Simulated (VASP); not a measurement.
# LiZn3 (Fm-3m) in VASP: further runs

LiZn3 is run at these levels: PBEsol; tasks: single point, relaxation of cell and atoms.

All numbers are computed with VASP 6.6.1; they aren't measurements. Logs are shortened: lines on timing, memory, paths and dates and some standing lists are left out, and cuts for length are marked.

**1. The cell of the first run**

It takes space group Fm-3m (No. 225, cubic). The conventional cell has a = 5.997 Å, b = 5.997 Å, c = 5.997 Å, α = 90.00°, β = 90.00°, γ = 90.00°. Within 3.4 Å of Li (site symmetry m-3m) lie 14 Zn at 2.60 to 3.00 Å. Within 3.4 Å of Zn (site symmetry -43m) lie 4 Li at 2.60 Å and 10 Zn at 2.60 to 3.00 Å. Within 3.4 Å of Zn (site symmetry m-3m) lie 8 Zn at 2.60 Å and 6 Li at 3.00 Å.

**2. Single point, PBEsol**

Contents of INCAR:

```
ALGO     = Normal         # electronic algorithm
EDIFF    = 1E-6           # SCF threshold, eV
ENCUT    = 520            # plane-wave cutoff, eV
GGA      = PS             # functional
ISIF     = 2              # what is computed and relaxed
ISMEAR   = 0              # smearing method
LASPH    = True           # aspherical terms in the spheres
LCHARG   = False          # write CHGCAR
LREAL    = False          # projectors in reciprocal space
LWAVE    = False          # write WAVECAR
NBANDS   = 28             # bands
NELM     = 100            # most SCF steps
PREC     = Accurate       # precision mode
SIGMA    = 0.02           # smearing width, eV
```

Contents of KPOINTS:

```
k-points
0
Gamma
  13 13 13
```

Contents of POSCAR:

```
LiZn3
1.0
    4.2407499689      0.0000000000      0.0000000000
    2.1203749845      3.6725972042      0.0000000000
    2.1203749845      1.2241990681      3.4625578502
Li Zn
1 3
Direct
    0.0000000000      0.0000000000      0.0000000000
    0.2500000000      0.2500000000      0.2500000000
    0.7500000000      0.7500000000      0.7500000000
    0.5000000000      0.5000000000      0.5000000000
```

Potentials or basis: VASP PAW PBE potentials, release 64 (Li_sv, Zn).

Command:

```console
cat potpaw_PBE.64/Li_sv/POTCAR potpaw_PBE.64/Zn/POTCAR > POTCAR
mpirun -np 1 vasp_std > vasp.out
```

OUTCAR:

```text
EDIFF = 1E-6
   ENCUT = 520
   GGA = PS
   ISIF = 2
   ISMEAR = 0
   LASPH = True
   LREAL = False
   NELM = 100
   PREC = Accurate

 ion  position               nearest neighbor table
   1  0.000  0.000  0.000-   3 2.60   2 2.60   2 2.60   3 2.60   3 2.60   2 2.60   3 2.60   2 2.60

   2  0.250  0.250  0.250-   1 2.60   4 2.60   4 2.60   1 2.60   1 2.60   4 2.60   4 2.60   1 2.60
                             3 3.00   3 3.00   3 3.00   3 3.00   3 3.00   3 3.00
   3  0.750  0.750  0.750-   4 2.60   1 2.60   1 2.60   4 2.60   4 2.60   1 2.60   4 2.60   1 2.60
                             2 3.00   2 3.00   2 3.00   2 3.00   2 3.00   2 3.00
   4  0.500  0.500  0.500-   2 2.60   3 2.60   3 2.60   2 2.60   2 2.60   3 2.60   3 2.60   2 2.60

  LATTYP: Found a face centered cubic cell.
 ALAT       =     5.9973261207

  Lattice vectors:

 A1 = (   4.2407499689,   0.0000000000,   0.0000000000)
 A2 = (   2.1203749845,   3.6725972042,   0.0000000000)
 A3 = (   2.1203749845,   1.2241990681,   3.4625578502)

Analysis of symmetry for initial positions (statically):
=====================================================================
 Subroutine PRICEL returns:
 Original cell was already a primitive cell.

 Routine SETGRP: Setting up the symmetry group for a
 face centered cubic supercell.

 Subroutine GETGRP returns: Found 48 space group operations
 (whereof 48 operations were pure point group operations)
 out of a pool of 48 trial point group operations.

The static configuration has the point symmetry O_h .

Analysis of symmetry for dynamics (positions and initial velocities):
=====================================================================
 Subroutine PRICEL returns:
 Original cell was already a primitive cell.

 Routine SETGRP: Setting up the symmetry group for a
 face centered cubic supercell.

 Subroutine GETGRP returns: Found 48 space group operations
 (whereof 48 operations were pure point group operations)
 out of a pool of 48 trial point group operations.

The dynamic configuration has the point symmetry O_h .

 Subroutine INISYM returns: Found 48 space group operations
 (whereof 48 operations are pure point group operations),
 and found     1 'primitive' translations

----------------------------------------------------------------------------------------

                                     Primitive cell

  volume of cell :      53.9278

  direct lattice vectors                    reciprocal lattice vectors
     4.240749969  0.000000000  0.000000000     0.235807347 -0.136143435 -0.096267946
     2.120374985  3.672597204  0.000000000     0.000000000  0.272286871 -0.096267946
     2.120374985  1.224199068  3.462557850     0.000000000  0.000000000  0.288803839

  length of vectors
     4.240749969  4.240749969  4.240749969     0.288803839  0.288803839  0.288803839

  position of ions in fractional coordinates (direct lattice)
     0.000000000  0.000000000  0.000000000
     0.250000000  0.250000000  0.250000000
     0.750000000  0.750000000  0.750000000
     0.500000000  0.500000000  0.500000000

  ion indices of the primitive-cell ions
   primitive index   ion index
                 1           1
                 2           2
                 3           3
                 4           4

----------------------------------------------------------------------------------------

 KPOINTS: k-points

Automatic generation of k-mesh.
 Grid dimensions read from file:
 generate k-points for:   13   13   13

 Generating k-lattice:

  Cartesian coordinates                     Fractional coordinates (reciprocal lattice)
     0.018139027 -0.010472572 -0.007405227     0.076923077  0.000000000  0.000000000
     0.000000000  0.020945144 -0.007405227     0.000000000  0.076923077  0.000000000
     0.000000000  0.000000000  0.022215680     0.000000000  0.000000000  0.076923077

  Length of vectors
     0.022215680  0.022215680  0.022215680

  Shift w.r.t. Gamma in fractional coordinates (k-lattice)
     0.000000000  0.000000000  0.000000000

 Subroutine IBZKPT returns following result:
 ===========================================

 Found     84 irreducible k-points:

 Following reciprocal coordinates:
            Coordinates               Weight
  0.000000  0.000000  0.000000      1.000000
  0.076923  0.000000 -0.000000      8.000000
  0.153846  0.000000  0.000000      8.000000
  0.230769  0.000000 -0.000000      8.000000
  0.307692  0.000000  0.000000      8.000000
  0.384615  0.000000  0.000000      8.000000
[... 16 lines left out ...]
  0.384615  0.153846  0.000000     24.000000
  0.461538  0.153846  0.000000     24.000000
 [... further k-points ...]
   k-points           NKPTS =     84   k-points in BZ     NKDIM =     84   number of bands    NBANDS=     28
   number of dos      NEDOS =    301   number of ions     NIONS =      4
   total plane-waves  NPLWV =  32768
   dimension x,y,z NGX =    32 NGY =   32 NGZ =   32
   dimension x,y,z NGXF=    64 NGYF=   64 NGZF=   64
   ions per type =               1   3
   NGX,Y,Z   is equivalent  to a cutoff of  12.54, 12.54, 12.54 a.u.
   NGXF,Y,Z  is equivalent  to a cutoff of  25.09, 25.09, 25.09 a.u.
 SYSTEM =  unknown system
   PREC   = accura    normal or accurate (medium, high low for compatibility)
   ISTART =      0    job   : 0-new  1-cont  2-samecut
   ICHARG =      2    charge: 1-file 2-atom 10-const
   ISPIN  =      1    spin polarized calculation?
   LNONCOLLINEAR =      F non collinear calculations
   LSORBIT =      F    spin-orbit coupling
   LASPH  =      T    aspherical Exc in radial PAW
   ENCUT  =  520.0 eV  38.22 Ry    6.18 a.u.   7.88  7.88  7.88*2*pi/ulx,y,z
   NELM   =    100;   NELMIN=  2; NELMDL= -5     # of ELM steps
   EDIFF  = 0.1E-05   stopping-criterion for ELM
   LREAL  =      F    real-space projection
   EDIFFG = 0.1E-04   stopping-criterion for IOM
   NSW    =      0    number of steps for IOM
   IBRION =     -1    ionic relax: 0-MD 1-quasi-New 2-CG
   NFREE  =      0    steps in history (QN), initial steepest desc. (CG)
   ISIF   =      2    stress and relaxation
   ISYM   =      2    0-nonsym 1-usesym 2-fastsym
   POTIM  = 0.5000    time-step for ionic-motion
   TEBEG  =    0.0;   TEEND  =   0.0 temperature during run
   PSTRESS=    0.0 pullay stress
   NELECT =      39.0000    total number of electrons
   NUPDOWN=      -1.0000    fix difference up-down
   EMIN   =  10.00;   EMAX   =-10.00  energy-range for DOS
   EFERMI =   0.00;   METHOD = LEGACY
   ISMEAR =     0;   SIGMA  =   0.02  broadening in eV -4-tet -1-fermi 0-gaus
   EFERMI_NEDOS =   21; number of points for ismear=-14 and -15
   IALGO  =     38    algorithm
   IMIX   =      4    mixing-type and parameters
     AMIX     =   0.40;   BMIX     =  1.00
     AMIX_MAG =   1.60;   BMIX_MAG =  1.00
  volume/ion in A,a.u.               =      13.48        90.98
  Fermi-wavevector in a.u.,A,eV,Ry     =   1.469463  2.776883 29.379359  2.159322
  Thomas-Fermi vector in A             =   2.584837
   LORBIT       =      0    0 simple, 1 ext, 2 COOP (PROOUT), +10 PAW based schemes
   GGA     = PS    functional components
   LHFCALC =     F    Hartree Fock is set to
   AEXX    =    0.0000 exact exchange contribution
   IVDW    =     0    specifies the selected vdW correction
   LEPSILON=     F    determine dielectric tensor
   LRPA    =     F    only Hartree local field effects (RPA)
 non-spin polarized calculation
 Gauss-broadening in eV      SIGMA  =   0.02
  energy-cutoff  :      520.00
  volume of cell :       53.93
 maximum number of plane-waves:      1472
   NGX = 15   NGY = 15   NGZ = 15

 number of electron      38.9999988 magnetization

 Free energy of the ion-electron system (eV)
  ---------------------------------------------------
  ext. energy  EPLUGINS =         0.00000000
  ---------------------------------------------------
  free energy    TOTEN  =        -7.36386662 eV

  energy without entropy =       -7.36352110  energy(sigma->0) =       -7.36369386

 E-fermi :   3.1835     XC(G=0): -11.3565

 val. band max:        3.1645135501   @ k =  -0.3077   0.0769   0.0000
 cond. band min:       3.1856582545   @ k =  -0.3846   0.0769  -0.0000
 fundamental gap:      0.0211447044
 Fermi energy:         3.1834867712

 k-point     1 :       0.0000    0.0000    0.0000
  band No.  band energies     occupation
      1     -42.2641      2.00000
      2      -6.6586      2.00000
      3      -5.0249      2.00000
      4      -5.0249      2.00000
      5      -4.7293      2.00000
      6      -4.7293      2.00000
[... 20 lines left out ...]
     27       8.6084      0.00000
     28       9.0426      0.00000

 k-point     2 :       0.0769    0.0000   -0.0000
  band No.  band energies     occupation
      1     -42.2640      2.00000
      2      -6.5911      2.00000
      3      -5.0152      2.00000
      4      -5.0152      2.00000
      5      -4.7918      2.00000
      6      -4.7582      2.00000
[... 20 lines left out ...]
     27       8.5050      0.00000
     28       9.6793      0.00000

 k-point     3 :       0.1538    0.0000    0.0000
  band No.  band energies     occupation
      1     -42.2638      2.00000
      2      -6.3921      2.00000
      3      -4.9861      2.00000
      4      -4.9861      2.00000
      5      -4.8386      2.00000
      6      -4.7869      2.00000
[... 20 lines left out ...]
     27       9.5502      0.00000
     28      11.0284      0.00000

 k-point     4 :       0.2308    0.0000   -0.0000
  band No.  band energies     occupation
      1     -42.2638      2.00000
      2      -6.0756      2.00000
      3      -4.9392      2.00000
      4      -4.9392      2.00000
      5      -4.8622      2.00000
      6      -4.8118      2.00000
[... 578 lines left out ...]
     27      11.8213      0.00000
     28      13.7750      0.00000

 k-point    23 :       0.3846    0.1538    0.0000
  band No.  band energies     occupation
      1     -42.2636      2.00000
      2      -5.3976      2.00000
      3      -4.8987      2.00000
      4      -4.8644      2.00000
      5      -4.8623      2.00000
      6      -4.8123      2.00000
[... 20 lines left out ...]
     27      12.9206      0.00000
     28      15.8699      0.00000

 k-point    24 :       0.4615    0.1538    0.0000
  band No.  band energies     occupation
      1     -42.2635      2.00000
      2      -5.1321      2.00000
      3      -4.9082      2.00000
      4      -4.8728      2.00000
      5      -4.8657      2.00000
      6      -4.7697      2.00000
[... 20 lines left out ...]
     27      13.8342      0.00000
     28      14.1859      0.00000

 [... further k-points ...]

------------------------ aborting loop because EDIFF is reached ----------------------------------------

  FORCE on cell =-STRESS in cart. coord.  units (eV):
  Direction    XX          YY          ZZ          XY          YZ          ZX
  --------------------------------------------------------------------------------------
  -------------------------------------------------------------------------------------
  Total        0.1132293      0.1132293      0.1132293      0.0000000      0.0000000      0.0000000
  in kB        3.3640028      3.3640028      3.3640028      0.0000000      0.0000000      0.0000000
  external PRESSURE =       3.3640028 kB  Pullay stress =       0.0000000 kB

 VOLUME and BASIS-vectors are now :
 -----------------------------------------------------------------------------
  energy-cutoff  :      520.00
  volume of cell :       53.93
      direct lattice vectors                 reciprocal lattice vectors
     4.240749969  0.000000000  0.000000000     0.235807347 -0.136143435 -0.096267946
     2.120374985  3.672597204  0.000000000     0.000000000  0.272286871 -0.096267946
     2.120374985  1.224199068  3.462557850     0.000000000  0.000000000  0.288803839

 POSITION                                       TOTAL-FORCE (eV/Angst)
 -----------------------------------------------------------------------------------
      0.00000      0.00000      0.00000        -0.000000     -0.000000      0.000000
      2.12037      1.22420      0.86564        -0.000000     -0.000000     -0.000000
      6.36112      3.67260      2.59692         0.000000      0.000000      0.000000
      4.24075      2.44840      1.73128        -0.000000      0.000000      0.000000
 -----------------------------------------------------------------------------------
    total drift:                                0.000000      0.000000     -0.000000

  FREE ENERGIE OF THE ION-ELECTRON SYSTEM (eV)
  ---------------------------------------------------
  free  energy   TOTEN  =        -7.3638666240 eV

  energy  without entropy=       -7.3635210958  energy(sigma->0) =       -7.36369386
```

It took 1.9 min on 1 thread of Intel Xeon 6975P-C (Granite Rapids), shared host; peak memory 0.23 GiB.

What came out:

- Free energy: -7.3639 eV
- Band gap on the k mesh: zero (an odd number of electrons rules out a gap without spin polarisation)

Levels at points of the mesh, in eV from the Fermi level:
| k point | band 17 | band 18 | band 19 | band 20 | band 21 | band 22 | band 23 | band 24 |
| --- | --- | --- | --- | --- | --- | --- | --- | --- |
| (0.00, 0.00, 0.00) | -7.12 | 2.57 | 2.57 | 2.57 | 3.22 | 3.37 | 3.37 | 3.37 |

Caveat: the cutoff is under 1.25 times the usual one of these potentials, so pressure, stress and relaxed cells hold a basis-set (Pulay) error; the PAW data sets were made with another functional, which shifts forces and pressure a little.

[end of part 1 of 2]

The gap in the log of VASP goes by the Fermi energy; the results here count the filled bands.